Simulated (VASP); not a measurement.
**AgI: the band gap up a ladder of functionals**

Wanted: bands and gap of AgI from one functional after another. The levels: LDA, PBE, TB-mBJ, AM05, HSE06, HSEsol, PBE0, PBE + SOC, HSE06 + SOC and TB-mBJ + SOC. LASPH is on for some levels and off for others; the table marks which. The start is a cell from a database of measured crystal structures.

Method: LDA; plane waves and PAW (Ag, I), in the first sound run; inputs show where later runs differ, in VASP 6.6.1.

The database entry behind the starting cell differs from later determinations by our own check (about 0.3 % short), so it need not match the best structure at ambient conditions.

## 1. Starting point

Symmetry: F-43m, No. 216, cubic system. Conventional cell: a = 6.473 Å, b = 6.473 Å, c = 6.473 Å, α = 90.00°, β = 90.00°, γ = 90.00°. Nearest to Ag lie 4 I at 2.80 Å. Nearest to I lie 4 Ag at 2.80 Å. Farther neighbours and most contacts between anions are not listed.

## 2. Bands with LDA, k 4×4×4

Levels along the symmetry lines show where the bands peak and cross; KPOINTS_OPT computes them in the converged potential. LDA, the lowest rung, knows the local density alone.

INCAR

```
SYSTEM = AgI
PREC = Accurate
ENCUT = 400
EDIFF = 1E-06
NELM = 100
ISMEAR = 0
SIGMA = 0.02
LREAL = .FALSE.
ALGO = Normal
GGA = CA
NBANDS = 21
LORBIT = 11
LWAVE = .FALSE.
LCHARG = .FALSE.
KPAR = 4
```

POSCAR

```
AgI
1.0
    0.0000000000      3.2365000000      3.2365000000
    3.2365000000      0.0000000000      3.2365000000
    3.2365000000      3.2365000000      0.0000000000
Ag I
1 1
Direct
    0.0000000000      0.0000000000      0.0000000000
    0.2500000000      0.2500000000      0.2500000000
```

KPOINTS

```
Automatic mesh
0
Gamma
4 4 4
0 0 0
```

KPOINTS_OPT

```
Line mode
16
Line-mode
Reciprocal
  0.00000000   0.00000000   0.00000000 GAMMA
  0.50000000   0.00000000   0.50000000 X

  0.50000000   0.00000000   0.50000000 X
  0.50000000   0.25000000   0.75000000 W

  0.50000000   0.25000000   0.75000000 W
  0.37500000   0.37500000   0.75000000 K

  0.37500000   0.37500000   0.75000000 K
  0.00000000   0.00000000   0.00000000 GAMMA

  0.00000000   0.00000000   0.00000000 GAMMA
  0.50000000   0.50000000   0.50000000 L

  0.50000000   0.50000000   0.50000000 L
  0.62500000   0.25000000   0.62500000 U

  0.62500000   0.25000000   0.62500000 U
  0.50000000   0.25000000   0.75000000 W

  0.50000000   0.25000000   0.75000000 W
  0.50000000   0.50000000   0.50000000 L

  0.50000000   0.50000000   0.50000000 L
  0.37500000   0.37500000   0.75000000 K

  0.62500000   0.25000000   0.62500000 U
  0.50000000   0.00000000   0.50000000 X
```

PAW data sets: Ag and I (PBE family, release 64).

Started as:

```sh
mpirun -np 4 vasp_std
```

Numbers of over 12 decimals in the logs are rounded to 6 here.

Output:

```text
[banner, memory and clock lines left out]
running    4 mpi-ranks, on    1 nodes
 distrk:  each k-point on    1 cores,    4 groups
 distr:  one band on    1 cores,    1 groups

 POSCAR found type information on POSCAR AgI
 POSCAR found :  2 types and       2 ions
|                                                                             |
|               ----> ADVICE to this user running VASP <----                  |
|                                                                             |
|     You enforced a specific xc type in the INCAR file but a different       |
|     [... a line on the potential file left out ...]
|     I HOPE YOU KNOW WHAT YOU ARE DOING!                                     |
|                                                                             |

 LDA part: xc-table for (Slater(with rela. corr.)+CA(PZ))
 , standard interpolation
 POSCAR, INCAR and KPOINTS ok, starting setup
 FFT: planning ... GRIDC
 FFT: planning ... GRID_SOFT
 FFT: planning ... GRID
 WAVECAR not read
 entering main loop
       N       E                     dE             d eps       ncg     rms          rms(c)
DAV:   1     0.745747792527E+02    0.74575E+02   -0.63435E+03   360   0.573E+02
DAV:   2    -0.328756407287E+01   -0.77862E+02   -0.72759E+02   376   0.145E+02
DAV:   3    -0.625302087867E+01   -0.29655E+01   -0.29510E+01   406   0.276E+01
DAV:   4    -0.629865986336E+01   -0.45639E-01   -0.45632E-01   434   0.343E+00
DAV:   5    -0.629891661841E+01   -0.25676E-03   -0.25675E-03   432   0.217E-01    0.522E+00
DAV:   6    -0.612499961649E+01    0.17392E+00   -0.45090E-01   356   0.760E+00    0.383E+00
DAV:   7    -0.612118150579E+01    0.38181E-02   -0.34679E-02   406   0.921E-01    0.192E+00
DAV:   8    -0.611852000016E+01    0.26615E-02   -0.17325E-03   356   0.237E-01    0.221E-01
DAV:   9    -0.611846898225E+01    0.51018E-04   -0.15280E-04   488   0.134E-01    0.470E-02
DAV:  10    -0.611847939990E+01   -0.10418E-04   -0.16017E-05   376   0.193E-02    0.976E-03
DAV:  11    -0.611848117714E+01   -0.17772E-05   -0.74169E-07   340   0.418E-03    0.669E-03
DAV:  12    -0.611848119523E+01   -0.18091E-07   -0.68713E-08   228   0.163E-03
   1 F= -.61184812E+01 E0= -.61184812E+01  d E =-.785838E-28
 Start KPOINTS_OPT (optional k-point list driver)
k-point batch [1-8\160]
       N       E                     dE             ncg
DAV:   1     0.561172356499E+03   -0.12340E+03      360
DAV:   2    -0.853319920004E+02   -0.64650E+03      386
DAV:   3    -0.108667237124E+03   -0.23335E+02      391
DAV:   4    -0.108984820464E+03   -0.31758E+00      452
DAV:   5    -0.108987084422E+03   -0.22640E-02      406
DAV:   6    -0.108987151045E+03   -0.66623E-04      436
DAV:   7    -0.108987153240E+03   -0.21956E-05      355
DAV:   8    -0.108987153329E+03   -0.88837E-07      284
[...]
k-point batch [153-160\160]
       N       E                     dE             ncg
DAV:   1     0.494853876832E+03   -0.34789E+04      352
DAV:   2    -0.148167374265E+03   -0.64302E+03      376
DAV:   3    -0.170834203788E+03   -0.22667E+02      406
DAV:   4    -0.171200267319E+03   -0.36606E+00      437
DAV:   5    -0.171202712117E+03   -0.24448E-02      406
DAV:   6    -0.171202788273E+03   -0.76156E-04      424
DAV:   7    -0.171202791047E+03   -0.27734E-05      395
DAV:   8    -0.171202791154E+03   -0.10713E-06      298
```

Elapsed: 35 s, on 4 MPI ranks of Intel Xeon Platinum 8488C (Sapphire Rapids), shared host; peak memory 0.64 GiB.

Lines that name or quote the potential files are left out of all logs, and their timing lines are given in words.

From OUTCAR (step 2):

```text
ion  position               nearest neighbor table
   1  0.000  0.000  0.000-   2 2.80   2 2.80   2 2.80   2 2.80
   2  0.250  0.250  0.250-   1 2.80   1 2.80   1 2.80   1 2.80

  LATTYP: Found a face centered cubic cell.
 ALAT       =     6.4730000000

 Subroutine GETGRP returns: Found 24 space group operations
 (whereof 24 operations were pure point group operations)

The static configuration has the point symmetry T_d .

 Found      8 irreducible k-points:

   k-points           NKPTS =      8   k-points in BZ     NKDIM =      8   number of bands    NBANDS=     21

   dimension x,y,z NGX =    30 NGY =   30 NGZ =   30
   dimension x,y,z NGXF=    60 NGYF=   60 NGZF=   60

   ENCUT  =  400.0 eV  29.40 Ry    5.42 a.u.   7.46  7.46  7.46*2*pi/ulx,y,z

   NELECT =      18.0000    total number of electrons

 k-points in reciprocal lattice and weights: Automatic mesh
   0.00000000  0.00000000  0.00000000       0.016
   0.25000000  0.00000000  0.00000000       0.125
   0.50000000  0.00000000  0.00000000       0.062
   0.25000000  0.25000000  0.00000000       0.094
   0.50000000  0.25000000  0.00000000       0.375
  -0.25000000  0.25000000  0.00000000       0.188
   0.50000000  0.50000000  0.00000000       0.047
  -0.25000000  0.50000000  0.25000000       0.094

 average (electrostatic) potential at core
       1 -74.6294       2 -92.6026

 E-fermi :   3.1155

 k-point     1 :       0.0000    0.0000    0.0000
  band No.  band energies     occupation
    ...
      5      -0.2131      2.00000
      6      -0.2131      2.00000
      7       2.9642      2.00000
      8       2.9642      2.00000
      9       2.9642      2.00000
     10       4.0344      0.00000
     11       8.5529      0.00000
     12       8.5529      0.00000
     13       8.5529      0.00000
     14      11.5977      0.00000
    ...

 k-point     2 :       0.2500    0.0000    0.0000
  band No.  band energies     occupation
    ...
      5      -0.2169      2.00000
      6      -0.2169      2.00000
      7       1.1695      2.00000
      8       2.5814      2.00000
      9       2.5814      2.00000
     10       5.3552      0.00000
     11       8.4743      0.00000
     12       9.0192      0.00000
     13       9.0192      0.00000
     14      12.0730      0.00000
    ...

 k-point     3 :       0.5000    0.0000    0.0000
  band No.  band energies     occupation
    ...
      5      -0.1823      2.00000
      6      -0.1823      2.00000
      7      -0.0646      2.00000
      8       2.2132      2.00000
      9       2.2132      2.00000
     10       5.5056      0.00000
     11       9.0472      0.00000
     12       9.0472      0.00000
     13       9.9336      0.00000
     14      11.8939      0.00000
    ...

  Total       -0.8001946     -0.8001946     -0.8001946      0.0000000      0.0000000     -0.0000000
  in kB      -18.9081645    -18.9081645    -18.9081645      0.0000000      0.0000000     -0.0000000
  external PRESSURE =     -18.9081645 kB  Pullay stress =       0.0000000 kB

  energy-cutoff  :      400.00
  volume of cell :       67.80
      direct lattice vectors                 reciprocal lattice vectors
     0.000000000  3.236500000  3.236500000    -0.154487873  0.154487873  0.154487873
     3.236500000  0.000000000  3.236500000     0.154487873 -0.154487873  0.154487873
     3.236500000  3.236500000  0.000000000     0.154487873  0.154487873 -0.154487873

 POSITION                                       TOTAL-FORCE (eV/Angst)
 -----------------------------------------------------------------------------------
      0.00000      0.00000      0.00000         0.000000      0.000000      0.000000
      1.61825      1.61825      1.61825        -0.000000     -0.000000     -0.000000
 -----------------------------------------------------------------------------------
    total drift:                               -0.000000     -0.000000     -0.000000

  FREE ENERGIE OF THE ION-ELECTRON SYSTEM (eV)
  ---------------------------------------------------
  free  energy   TOTEN  =        -6.1184811952 eV

  energy  without entropy=       -6.1184811952  energy(sigma->0) =       -6.11848120

 total charge
# of ion       s       p       d       tot
------------------------------------------
    1        0.309   0.236   9.286   9.831
    2        1.499   2.732   0.036   4.267
--------------------------------------------------
tot          1.808   2.968   9.322  14.098

[... 3 further parts left out ...]
```

Spin-orbit coupling is off here; with elements this heavy it splits and shifts levels by tenths of an eV or more. The PAW data sets were made with PBE, though LDA sets exist; this is a small mismatch.

This step gave:

```yaml
scf_cycles: 12
electrons: 18
bands: 21
irreducible_k_points: 8
symmetry_operations: 24
free_energy_toten: -6.118 eV
fermi_energy: 3.115 eV
pressure: -1.891 GPa
metallic: no
least_gap_on_mesh_and_path: 1.070 eV
least_direct_gap_on_mesh_and_path: 1.070 eV
valence_top_at_k: 0, 0, 0
conduction_bottom_at_k: 0, 0, 0
least_direct_gap_at_k: 0, 0, 0
```

Electronic bands along the path, in eV, zero at the valence-band top; v1 is the highest filled band, c1 the lowest empty one:

| point | v4 | v3 | v2 | v1 | c1 | c2 | c3 | c4 |
| --- | --- | --- | --- | --- | --- | --- | --- | --- |
| Γ | -3.18 | 0.00 | 0.00 | 0.00 | 1.07 | 5.59 | 5.59 | 5.59 |
| 0.47 of the way | -3.14 | -1.45 | -0.86 | -0.86 | 3.07 | 4.19 | 6.90 | 6.90 |
| X | -3.06 | -2.71 | -1.85 | -1.85 | 3.36 | 3.68 | 8.28 | 9.50 |
| 0.47 of the way | -2.98 | -2.86 | -2.02 | -1.77 | 3.87 | 4.04 | 7.67 | 7.97 |
| W | -2.95 | -2.85 | -2.25 | -1.71 | 4.66 | 5.02 | 6.20 | 6.85 |
| 0.47 of the way | -3.02 | -2.87 | -2.16 | -1.62 | 4.22 | 4.88 | 6.73 | 7.22 |
| K | -3.14 | -2.89 | -2.09 | -1.48 | 3.74 | 4.84 | 7.46 | 7.92 |
| 0.47 of the way | -3.14 | -2.07 | -1.31 | -0.47 | 3.23 | 5.39 | 5.83 | 6.32 |
| Γ | -3.18 | 0.00 | 0.00 | 0.00 | 1.07 | 5.59 | 5.59 | 5.59 |
| 0.53 of the way | -3.18 | -1.93 | -0.42 | -0.42 | 2.44 | 5.60 | 6.08 | 6.08 |
| L | -3.15 | -3.03 | -0.75 | -0.75 | 2.54 | 6.08 | 6.08 | 6.97 |
| 0.47 of the way | -3.15 | -2.96 | -1.42 | -0.99 | 3.38 | 5.36 | 6.65 | 6.94 |
| U | -3.14 | -2.89 | -2.09 | -1.48 | 3.74 | 4.84 | 7.46 | 7.92 |
| 0.47 of the way | -3.04 | -2.88 | -2.14 | -1.59 | 4.12 | 4.87 | 6.86 | 7.30 |
| W | -2.95 | -2.85 | -2.25 | -1.71 | 4.66 | 5.02 | 6.20 | 6.85 |
| 0.53 of the way | -3.14 | -2.94 | -1.55 | -1.10 | 3.62 | 5.26 | 6.38 | 7.32 |
| L | -3.15 | -3.03 | -0.75 | -0.75 | 2.54 | 6.08 | 6.08 | 6.97 |
| 0.47 of the way | -3.15 | -2.96 | -1.42 | -0.99 | 3.38 | 5.36 | 6.65 | 6.94 |
| K | -3.14 | -2.89 | -2.09 | -1.48 | 3.74 | 4.84 | 7.46 | 7.92 |
| jump to U | -3.14 | -2.89 | -2.09 | -1.48 | 3.74 | 4.84 | 7.46 | 7.92 |
| 0.47 of the way | -3.01 | -2.85 | -1.98 | -1.74 | 3.56 | 4.04 | 7.89 | 8.76 |
| X | -3.06 | -2.71 | -1.85 | -1.85 | 3.36 | 3.68 | 8.28 | 9.50 |

Of the projections kept (Ag, I), the largest for each band there; the rest of the weight can lie on other orbitals:

| point | v4 | v3 | v2 | v1 | c1 | c2 | c3 | c4 |
| --- | --- | --- | --- | --- | --- | --- | --- | --- |
| Γ | Ag 1.00 | I 0.54 | I 0.54 | I 0.54 | Ag 0.62 | Ag 0.65 | Ag 0.65 | Ag 0.65 |
| X | Ag 0.98 | Ag 0.90 | Ag 0.55 | Ag 0.55 | Ag 0.67 | Ag 0.67 | I 0.78 | Ag 0.51 |
| W | Ag 0.94 | Ag 0.98 | Ag 0.51 | Ag 0.70 | Ag 0.52 | I 0.60 | Ag 0.63 | I 0.61 |
| K | Ag 1.00 | Ag 0.97 | Ag 0.72 | Ag 0.54 | Ag 0.66 | I 0.54 | I 0.74 | I 0.56 |
| Γ | Ag 1.00 | I 0.54 | I 0.54 | I 0.54 | Ag 0.62 | Ag 0.65 | Ag 0.65 | Ag 0.65 |
| L | Ag 1.00 | Ag 0.98 | I 0.51 | I 0.51 | Ag 0.68 | Ag 0.59 | Ag 0.59 | I 0.76 |

The gap is 1.07 eV, direct at Γ.

(Part 1 of 6 ends here.)

[Lines on the potential files, build, host, timing and source positions are cut from VASP's logs without a mark.]

[Logs are printed without paths, hosts, clocks, repeated set-up lines and the standing remarks that a program may print on its own settings, such as how far it seeks lower states.]

[Hosts, paths, dates, database ids (printed as entryN), source tags and the programs' standing remarks are cut or masked in the printed files.]

[A measured line is paired with the nearest computed mode of its activity, which favours agreement.]

[In band tables of VASP the shares of atoms and orbitals are scaled to a sum of 1 inside the atoms' spheres.]
